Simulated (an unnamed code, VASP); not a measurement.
# Sr2NCl: VASP beside the unnamed code

One calculation is typed for both programs; each brings its own data sets and cutoff. How far apart do they land?

Main program and level: unnamed code; plane waves, with VASP 6.6.1 beside it; single point at LDA.

## (1) Set-up

Symmetry: R-3m, No. 166, trigonal system. The conventional cell has a = 3.889 Å, b = 3.889 Å, c = 20.898 Å, α = 90.00°, β = 90.00°, γ = 120.00°. Nearest to Sr lie 3 N at 2.61 Å and 3 Cl at 3.10 Å. Nearest to Cl lie 6 Sr at 3.10 Å. Nearest to N lie 6 Sr at 2.61 Å. Farther neighbours and most contacts between anions are not listed.

Structure file:

```xyz
4
Lattice="1.9443 1.1225 6.9659 -1.9443 1.1225 6.9659 0.0000 -2.2451 6.9659" Properties=species:S:1:pos:R:3 pbc="T T T"
Sr    0.0000    0.0000   16.0745
Sr    0.0000    0.0000    4.8232
Cl    0.0000    0.0000    0.0000
N     0.0000    0.0000   10.4489
```

## (2) VASP: single point, LDA

With cell and atoms fixed, the geometry can't cause a difference; cores, projectors, grids and the points listed under the comparison can.

Lines of VASP's logs that name or quote its potential files are left out.

File INCAR:

```
SYSTEM = Sr2NCl
PREC = Accurate
ENCUT = 520
EDIFF = 1E-07
NELM = 100
ISMEAR = 0
SIGMA = 0.01
LREAL = .FALSE.
ALGO = Normal
GGA = CA
NBANDS = 22
LORBIT = 11
LWAVE = .FALSE.
LCHARG = .FALSE.
KPAR = 2
```

File POSCAR:

```
Sr2NCl
1.0
    1.9443000000      1.1225421284      6.9659000000
   -1.9443000000      1.1225421284      6.9659000000
    0.0000000000     -2.2450842568      6.9659000000
Sr Cl N
2 1 1
Direct
    0.7692000000      0.7692000000      0.7692000000
    0.2308000000      0.2308000000      0.2308000000
    0.0000000000      0.0000000000      0.0000000000
    0.5000000000      0.5000000000      0.5000000000
```

File KPOINTS:

```
Automatic mesh
0
Gamma
6 6 6
0 0 0
```

The projector-augmented-wave data sets are Sr_sv, Cl and N (PBE family, release 64).

The run is started by

```sh
mpirun -np 2 vasp_std
```

Numbers of over 12 decimals in the logs are rounded to 6 here.

The log of the run:

```text
[banner, memory and clock lines left out]
running    2 mpi-ranks, on    1 nodes
 distrk:  each k-point on    1 cores,    2 groups
 distr:  one band on    1 cores,    1 groups

 POSCAR found type information on POSCAR SrClN
 POSCAR found :  3 types and       4 ions
|                                                                             |
|               ----> ADVICE to this user running VASP <----                  |
|                                                                             |
|     You enforced a specific xc type in the INCAR file but a different       |
|     [... a line on the potential file left out ...]
|     I HOPE YOU KNOW WHAT YOU ARE DOING!                                     |
|                                                                             |

 LDA part: xc-table for (Slater(with rela. corr.)+CA(PZ))
 , standard interpolation
 POSCAR, INCAR and KPOINTS ok, starting setup
 FFT: planning ... GRIDC
 FFT: planning ... GRID_SOFT
 FFT: planning ... GRID
 WAVECAR not read
 entering main loop
       N       E                     dE             d eps       ncg     rms          rms(c)
DAV:   1     0.180090862434E+03    0.18009E+03   -0.15443E+04  1408   0.132E+03
DAV:   2    -0.133511390757E+02   -0.19344E+03   -0.18315E+03  1928   0.288E+02
DAV:   3    -0.258631913445E+02   -0.12512E+02   -0.12417E+02  2112   0.649E+01
DAV:   4    -0.263540682422E+02   -0.49088E+00   -0.49002E+00  2128   0.109E+01
DAV:   5    -0.263623035381E+02   -0.82353E-02   -0.82348E-02  1946   0.137E+00    0.249E+01
DAV:   6    -0.220896231078E+02    0.42727E+01   -0.23941E+01  1836   0.257E+01    0.298E+01
DAV:   7    -0.218719635400E+02    0.21766E+00   -0.21918E+00  1752   0.718E+00    0.189E+01
DAV:   8    -0.215989667776E+02    0.27300E+00   -0.18638E+00  1696   0.597E+00    0.332E+00
DAV:   9    -0.214969964965E+02    0.10197E+00   -0.33764E-01  1830   0.275E+00    0.106E+00
DAV:  10    -0.215004057252E+02   -0.34092E-02   -0.30624E-02  1844   0.913E-01    0.640E-01
DAV:  11    -0.214973305421E+02    0.30752E-02   -0.70860E-03  2016   0.505E-01    0.129E-01
DAV:  12    -0.214971852968E+02    0.14525E-03   -0.12027E-03  2088   0.184E-01    0.102E-01
DAV:  13    -0.214971476422E+02    0.37655E-04   -0.25818E-04  1744   0.120E-01    0.491E-02
DAV:  14    -0.214971505547E+02   -0.29125E-05   -0.77548E-05  1792   0.454E-02    0.352E-02
DAV:  15    -0.214971453734E+02    0.51814E-05   -0.87766E-06  1974   0.145E-02    0.246E-02
DAV:  16    -0.214971426565E+02    0.27169E-05   -0.10229E-05  1878   0.164E-02    0.425E-03
DAV:  17    -0.214971426889E+02   -0.32403E-07   -0.40283E-07  1824   0.413E-03
   1 F= -.21497143E+02 E0= -.21497143E+02  d E =-.866031E-39
```

From OUTCAR (step 2):

```text
ion  position               nearest neighbor table
   1  0.769  0.769  0.769-   4 2.61   4 2.61   4 2.61   3 3.10   3 3.10   3 3.10   2 3.50   2 3.50
                             2 3.50   2 4.84   2 4.84   2 4.84
   2  0.231  0.231  0.231-   4 2.61   4 2.61   4 2.61   3 3.10   3 3.10   3 3.10   1 3.50   1 3.50
                             1 3.50   1 4.84   1 4.84   1 4.84
   3  0.000  0.000  0.000-   1 3.10   1 3.10   2 3.10   2 3.10   1 3.10   2 3.10
   4  0.500  0.500  0.500-   2 2.61   2 2.61   1 2.61   1 2.61   2 2.61   1 2.61

  LATTYP: Found a trigonal (rhomboedric) cell.
 ALAT       =     7.3187544111
 COS(alpha) =     0.8588495719

 Subroutine GETGRP returns: Found 12 space group operations
 (whereof 12 operations were pure point group operations)

The static configuration has the point symmetry D_3d.

 Found     32 irreducible k-points:

   k-points           NKPTS =     32   k-points in BZ     NKDIM =     32   number of bands    NBANDS=     22

   dimension x,y,z NGX =    54 NGY =   54 NGZ =   54
   dimension x,y,z NGXF=   108 NGYF=  108 NGZF=  108

   ENCUT  =  520.0 eV  38.22 Ry    6.18 a.u.  13.61 13.61 13.61*2*pi/ulx,y,z

   NELECT =      32.0000    total number of electrons

 k-points in reciprocal lattice and weights: Automatic mesh
   0.00000000  0.00000000  0.00000000       0.005
   0.16666667  0.00000000  0.00000000       0.028
   0.33333333 -0.00000000  0.00000000       0.028
   0.50000000 -0.00000000 -0.00000000       0.014
   0.16666667  0.16666667  0.00000000       0.028
   0.33333333  0.16666667  0.00000000       0.056
   0.50000000  0.16666667  0.00000000       0.056
  -0.33333333  0.16666667 -0.00000000       0.056
  -0.16666667  0.16666667  0.00000000       0.028
[...]
-0.33333333  0.50000000  0.33333333       0.028
   0.50000000  0.50000000  0.50000000       0.005

 average (electrostatic) potential at core
       1 -36.6427       2 -36.6427       3 -93.9305       4 -62.9976

 E-fermi :   2.6547

 k-point     1 :       0.0000    0.0000    0.0000
  band No.  band energies     occupation
    ...
     12      -1.2157      2.00000
     13      -1.2157      2.00000
     14       1.6661      2.00000
     15       2.3922      2.00000
     16       2.3922      2.00000
     17       4.4706      0.00000
     18       6.0070      0.00000
     19       6.7702      0.00000
     20       6.7702      0.00000
     21       7.6379      0.00000
    ...

 k-point     2 :       0.1667    0.0000    0.0000
  band No.  band energies     occupation
    ...
     12      -1.6292      2.00000
     13      -1.2921      2.00000
     14       1.8044      2.00000
     15       2.0197      2.00000
     16       2.4247      2.00000
     17       5.3940      0.00000
     18       5.9321      0.00000
     19       6.6904      0.00000
     20       7.3578      0.00000
     21       7.4125      0.00000
    ...

 k-point     3 :       0.3333   -0.0000    0.0000
  band No.  band energies     occupation
    ...
     12      -2.1362      2.00000
     13      -1.4421      2.00000
     14       1.6624      2.00000
     15       2.2843      2.00000
     16       2.4816      2.00000
     17       5.3115      0.00000
     18       6.2224      0.00000
     19       6.9627      0.00000
     20       7.3789      0.00000
     21       7.9626      0.00000
    ...

  Total       -1.8772087     -1.8772087     -1.5182850      0.0000000      0.0000000      0.0000000
  in kB      -32.9707429    -32.9707429    -26.6667121      0.0000000      0.0000000      0.0000000
  external PRESSURE =     -30.8693993 kB  Pullay stress =       0.0000000 kB

  energy-cutoff  :      520.00
  volume of cell :       91.22
      direct lattice vectors                 reciprocal lattice vectors
     1.944300000  1.122542128  6.965900000     0.257161961  0.148472527  0.047852156
    -1.944300000  1.122542128  6.965900000    -0.257161961  0.148472527  0.047852156
     0.000000000 -2.245084257  6.965900000     0.000000000 -0.296945054  0.047852156

 POSITION                                       TOTAL-FORCE (eV/Angst)
 -----------------------------------------------------------------------------------
      0.00000      0.00000     16.07451         0.000000     -0.000000      0.125205
      0.00000      0.00000      4.82319         0.000000      0.000000     -0.125205
      0.00000      0.00000      0.00000        -0.000000      0.000000      0.000000
      0.00000      0.00000     10.44885         0.000000     -0.000000     -0.000000
 -----------------------------------------------------------------------------------
    total drift:                               -0.000000     -0.000000      0.000000

  FREE ENERGIE OF THE ION-ELECTRON SYSTEM (eV)
  ---------------------------------------------------
  free  energy   TOTEN  =       -21.4971426889 eV

  energy  without entropy=      -21.4971426889  energy(sigma->0) =      -21.49714269

 total charge
# of ion       s       p       d       tot
------------------------------------------
    1        2.023   5.726   0.277   8.026
    2        2.023   5.726   0.277   8.026
    3        1.575   3.516   0.000   5.091
    4        1.229   2.317   0.000   3.546
--------------------------------------------------
tot          6.851  17.284   0.553  24.689

[... 3 further parts left out ...]
```

The PAW data sets were made with PBE, though LDA sets exist; this is a small mismatch.

## (3) the unnamed code: single point, LDA

The unnamed code runs on its default PAW (the set named soft_2) files.

The same cell, functional (in two slightly different forms), mesh and smearing now go to the unnamed code, which takes its cutoff from its data sets.

File input.yaml:

```yaml
crystal:
  lattice:
    - [1.9443, 1.1225421284, 6.9659]
    - [-1.9443, 1.1225421284, 6.9659]
    - [0.0, -2.2450842568, 6.9659]
  atoms:
    - { symbol: Sr, position: [0.7692, 0.7692, 0.7692] }
    - { symbol: Sr, position: [0.2308, 0.2308, 0.2308] }
    - { symbol: Cl, position: [0.0, 0.0, 0.0] }
    - { symbol: "N", position: [0.5, 0.5, 0.5] }
hamiltonian:
  xc: lda
  pseudopotentials: { kind: paw }
kpoints:
  mp_grid: { grid: [6, 6, 6] }
scf:
  occupations: { method: gaussian, width: 0.01 }
  n_extra_bands: 5
output:
  forces: true
  stress: true
  eigenvalues: true
```

The run is started by

```sh
dft run input.yaml --threads 2 --pin off --max-ram 4608MiB --backend cpu --events-out ev --progress --plain --runs-dir out
```

The log of the run:

```text
basis.fft_grid_basis auto: the FFT boxes are laid along the combinations [[1, 0, -1], [0, 1, -1], [0, 0, 1]] of the cell's own vectors, 3.889, 3.889 and 7.319 Å long. The dense box has 27×27×50 points. Along the cell's own vectors, as sized, it would have 50×50×50, 3.43 times as many. Of the 12 symmetry operations that the crystal satisfies within crystal.symmetry.tolerance (time reversal apart; of a slab, those that [...]
scf.n_extra_bands = 5 over 16 filled bands (N_el = 32.0): the run solves 21 bands
Engine: dft, aarch64-unknown-linux-gnu
Pseudopotentials: kind: paw
Pseudopotential: Sr, paw, valence charge 10, recommended cutoff 420 eV (normal), Sr.paw
Pseudopotential: Cl, paw, valence charge 7, recommended cutoff 420 eV (normal), Cl.paw
Pseudopotential: N, paw, valence charge 5, recommended cutoff 420 eV (normal), N.paw
Functional definition: SPW92
  exchange = slater_x
  correlation = pw_c
Crystal: 4 atoms, lattice volume = 91.221 Å³
Basis set: ecut = 420 eV, 1811 PW (Γ), FFT grids on a1−a3, a2−a3, a3
Bands: 21, of which v1, the nominal top of the filled ones, is band 16 counted from 1 (15 counted from 0)
Symmetry: 12 space group operations
Space group: R-3m (ITA 166), of the structure as read, at distance tolerance 4.5e-5 Å
k-points: 32 of 216
Non-local potential: Sr, projectors of the file, l = 0: 3, l = 1: 2, l = 2: 2
Non-local potential: Cl, projectors of the file, l = 0: 2, l = 1: 2, l = 2: 2
Non-local potential: N, projectors of the file, l = 0: 2, l = 1: 2, l = 2: 1
PAW form: soft (Blöchl's): semilocal exchange-correlation on the pseudo side does not see the compensation charge
PAW frozen core: Sr, regenerated for the run's functional, and the local potential with it (the file was generated under x = pbe(κ = 0.804, μ = 0.219515), c = pbe(β = 0.066725))
PAW frozen core: Cl, regenerated for the run's functional, and the local potential with it (the file was generated under x = pbe(κ = 0.804, μ = 0.219515), c = pbe(β = 0.066725))
PAW frozen core: N, regenerated for the run's functional, and the local potential with it (the file was generated under x = pbe(κ = 0.804, μ = 0.219515), c = pbe(β = 0.066725))
PAW one-centre angular grid: Sr, 110 points (default); XC on 64 Gauss nodes
PAW one-centre angular grid: Cl, 110 points (default); XC on 64 Gauss nodes
PAW one-centre angular grid: N, 110 points (default); XC on 64 Gauss nodes
Initial density: superposition of atomic densities (neutral atoms: chi_scale 0, normalization atom), corrected by the library's trained network
Initial wavefunctions: pseudopotential atomic-orbital guess
Functional: x = slater, c = lda
SCF iter   1: F=—  HF=-8312.795223 eV  |F-HF|=—  |Δ(HF+E_count)|=         —  Δρ=9.46e-3  dr2=1.10e-1  ethr=1.77e-3  ⟨swp⟩=10.1  Hψ=4420  notcnv=0
preconditioner: auto → Resta (q_TF=auto, 2.291 Å⁻¹)  ε∞=3.2  [insulator: Δε(μ)=1.559 eV  Ē_g=13.903 eV  σ=0.010 eV  W_gap=1.00  n_scr=22 (ndim 8)  ℏωp=20.6 eV  f_vac=0.002  D(μ)=0.00/eV (n_scr^D=0)  ε∞_Penn≈3.2]
SCF iter   2: F=—  HF=-8312.780251 eV  |F-HF|=—  |Δ(HF+E_count)|=   1.50e-2  Δρ=6.12e-3  dr2=3.13e-2  ethr=3.45e-4  ⟨swp⟩=2.8  Hψ=1313  notcnv=0  defer=25
SCF iter   3: F=—  HF=-8312.774691 eV  |F-HF|=—  |Δ(HF+E_count)|=   5.56e-3  Δρ=2.20e-3  dr2=3.37e-3  ethr=9.78e-5  ⟨swp⟩=2.6  Hψ=1006  notcnv=0  defer=32
SCF iter   4: F=—  HF=-8312.773913 eV  |F-HF|=—  |Δ(HF+E_count)|=   7.77e-4  Δρ=5.00e-4  dr2=1.90e-4  ethr=1.05e-5  ⟨swp⟩=2.8  Hψ=926  notcnv=0  defer=32
SCF iter   5: F=—  HF=-8312.773892 eV  |F-HF|=—  |Δ(HF+E_count)|=   2.14e-5  Δρ=7.62e-5  dr2=5.44e-6  ethr=5.94e-7  ⟨swp⟩=2.2  Hψ=879  notcnv=0  defer=32
SCF iter   6: F=—  HF=-8312.773883 eV  |F-HF|=—  |Δ(HF+E_count)|=   8.69e-6  Δρ=1.70e-5  dr2=2.22e-7  ethr=1.70e-8  ⟨swp⟩=2.4  Hψ=1166  notcnv=0  defer=32
SCF iter   7: F=-8312.773883 eV  HF=-8312.773883 eV  |F-HF|=2.17e-9  |Δ(HF+E_count)|=   1.25e-7  Δρ=2.76e-6  dr2=8.94e-9  ethr=3.13e-10  ⟨swp⟩=10.3  Hψ=3337  notcnv=0
SCF 1 converged in 7 iterations: F = -8312.773883 eV  dr2 = 8.94e-9
  greatest PAW one-centre occupation: 0.987 electrons in one spin orbital (limit 2), on the Sr atom at site 1 (counted from 0), in its partial waves of l = 0
SCF converged after 7 iterations
Free energy (F): -8312.773883 eV
Harris-Foulkes:  -8312.773883 eV  (|F-HF|=2.17e-9)
Internal energy: -8312.773883 eV  (E = F + TS)
E sigma→0 (E₀):  -8312.773883 eV
Fermi energy:    8.176900 eV
--- Per-component energies (eV) ---
  E_band       = -172.460955
  E_kinetic    = 781.619129
  E_local      = -1683.182182  (includes V_loc(G=0)·N_el)
  E_nonlocal   = 489.120114
  E_hartree    = 433.275501
  E_xc         = -509.762883
  E_vxc        = -522.674209  (∫ρ·V_xc dr)
  E_paw        = -5936.611037  (= ΣΔE_a)
  E_vpaw       = -103.896427  (= ΣTr[D̂ρ^β])
  E_aug_tail   = 0.000181  (compensation charges beyond the density's cutoff)
  E_ewald      = -1888.091514
  E_core_change = 0.858807  (= ΣΔE_core)
  E_smearing   = -0.000000  (= −TS)
  E_closure    = 0.000000  (closes the sum)
  Σ components = -8312.773883   (vs F -8312.773883, Δ=0.00e0)
--- Forces (eV/Å), atoms counted from 1 ---
  atom   1  Sr     0.00000000     0.00000000     0.16644053
  atom   2  Sr     0.00000000    -0.00000000    -0.16644053
  atom   3  Cl     0.00000000     0.00000000    -0.00000000
  atom   4  N      0.00000000     0.00000000    -0.00000000
  max |Σ_I F_I| component: 2.78e-17 eV/Å
--- Stress (GPa, compression-positive) ---
       -3.617615       0.000000       0.000000
        0.000000      -3.617615      -0.000000
        0.000000      -0.000000      -3.028121
  P = ⅓ Tr σ = -3.4211 GPa (-34.211 kbar)
--- Band table (eV; the first three rows and the last of 32) ---
  k-point 0: bands = [... 12 lower, 3.5232, 6.4108, 7.1377, 7.1377, 9.1970, 10.7313, 11.5312, 11.5312, ... 1 higher]
  k-point 1: bands = [... 12 lower, 3.4468, 6.5496, 6.7661, 7.1712, 10.1223, 10.6866, 11.4154, 12.1178, ... 1 higher]
  k-point 2: bands = [... 12 lower, 3.2972, 6.4087, 7.0318, 7.2299, 10.0753, 10.9527, 11.6773, 12.1178, ... 1 higher]
  k-point 31: bands = [... 12 lower, 3.5420, 5.8852, 7.0337, 7.0337, 10.1393, 11.1165, 11.7686, 12.0332, ... 1 higher]
```

Wall time 3.2 s (2 threads of Arm Neoverse N1, shared host); peak memory 0.33 GiB.

The run ends at a pressure of -3.42 GPa, with forces up to 0.17 eV/Å.

## (4) Comparison

Known differences besides the PAW data sets themselves: the two LDA forms differ slightly; the cutoff is 420 eV in the unnamed code and 520 eV in VASP; the unnamed code makes its cores anew for this functional, VASP keeps those of its PBE data sets. Total energies have different zeros and are not compared.

Both answers:

```csv
quantity,unnamed code,VASP,difference
pressure (GPa),-3.42,-3.09,-0.33
gap on the k mesh (eV),1.730,1.718,+0.012
```

Forces (eV/Å; atoms numbered as in POSCAR):

```csv
atom,"unnamed code x, y, z","VASP x, y, z"
Sr1,"0.000, 0.000, 0.166","0.000, 0.000, 0.125"
Sr2,"0.000, 0.000, -0.166","0.000, 0.000, -0.125"
Cl3,"0.000, 0.000, 0.000","0.000, 0.000, 0.000"
N4,"0.000, 0.000, 0.000","0.000, 0.000, 0.000"
```

The forces differ by 17 meV/Å r.m.s., which is 32.9 % of the r.m.s. force of 0.05 eV/Å (both taken over all components). The unnamed code's pressure holds a Pulay correction of 0.14 GPa; VASP's holds none.

## (5) Looking for the cause

The difference is large enough to ask for its cause, so further runs change the set-up of one program at a time, as the table lists.

```csv
run,r.m.s. force difference (meV/Å)
as above,17
"cores kept as stored, as VASP does, whose cores stay as stored",15
The unnamed code's all-electron LAPW method,17
The unnamed code's larger PAW set (cutoff 900 eV),17
norm-conserving potentials (cutoff 1143 eV),18
```

Wall times of the further runs, in the table's order: the unnamed code 4.4 s, the unnamed code 26 s, the unnamed code 16 s and the unnamed code 15 s, on 2 threads of Arm Neoverse N1, shared host.

## (6) Results

| Property | Result |
| --- | --- |
| r.m.s. force difference (single point, LDA) | 17 meV/Å |

What this shows: The r.m.s. force difference is 17 meV/Å (single point, LDA), beyond the 12 meV/Å picked in this series as the mark of a large difference. For single point, LDA: no further run halves the r.m.s. force difference; only the unnamed code's side was varied, and the unnamed code's runs with other potentials lie closer to each other than to VASP, which for this quantity points to VASP's side; this was not tested here. The all-electron run, which needs no data set, lies 17 meV/Å from VASP, against 17 for the unnamed code's PAW result. Differences of this kind measure data sets and numerical settings, not the functional's error against experiment.

[Lines on the potential files, build, host, timing and source positions are cut from VASP's logs without a mark.]

[Logs are printed without paths, hosts, clocks, repeated set-up lines and the standing remarks that a program may print on its own settings, such as how far it seeks lower states.]

[Hosts, paths, dates, database ids (printed as entryN), source tags and the programs' standing remarks are cut or masked in the printed files.]
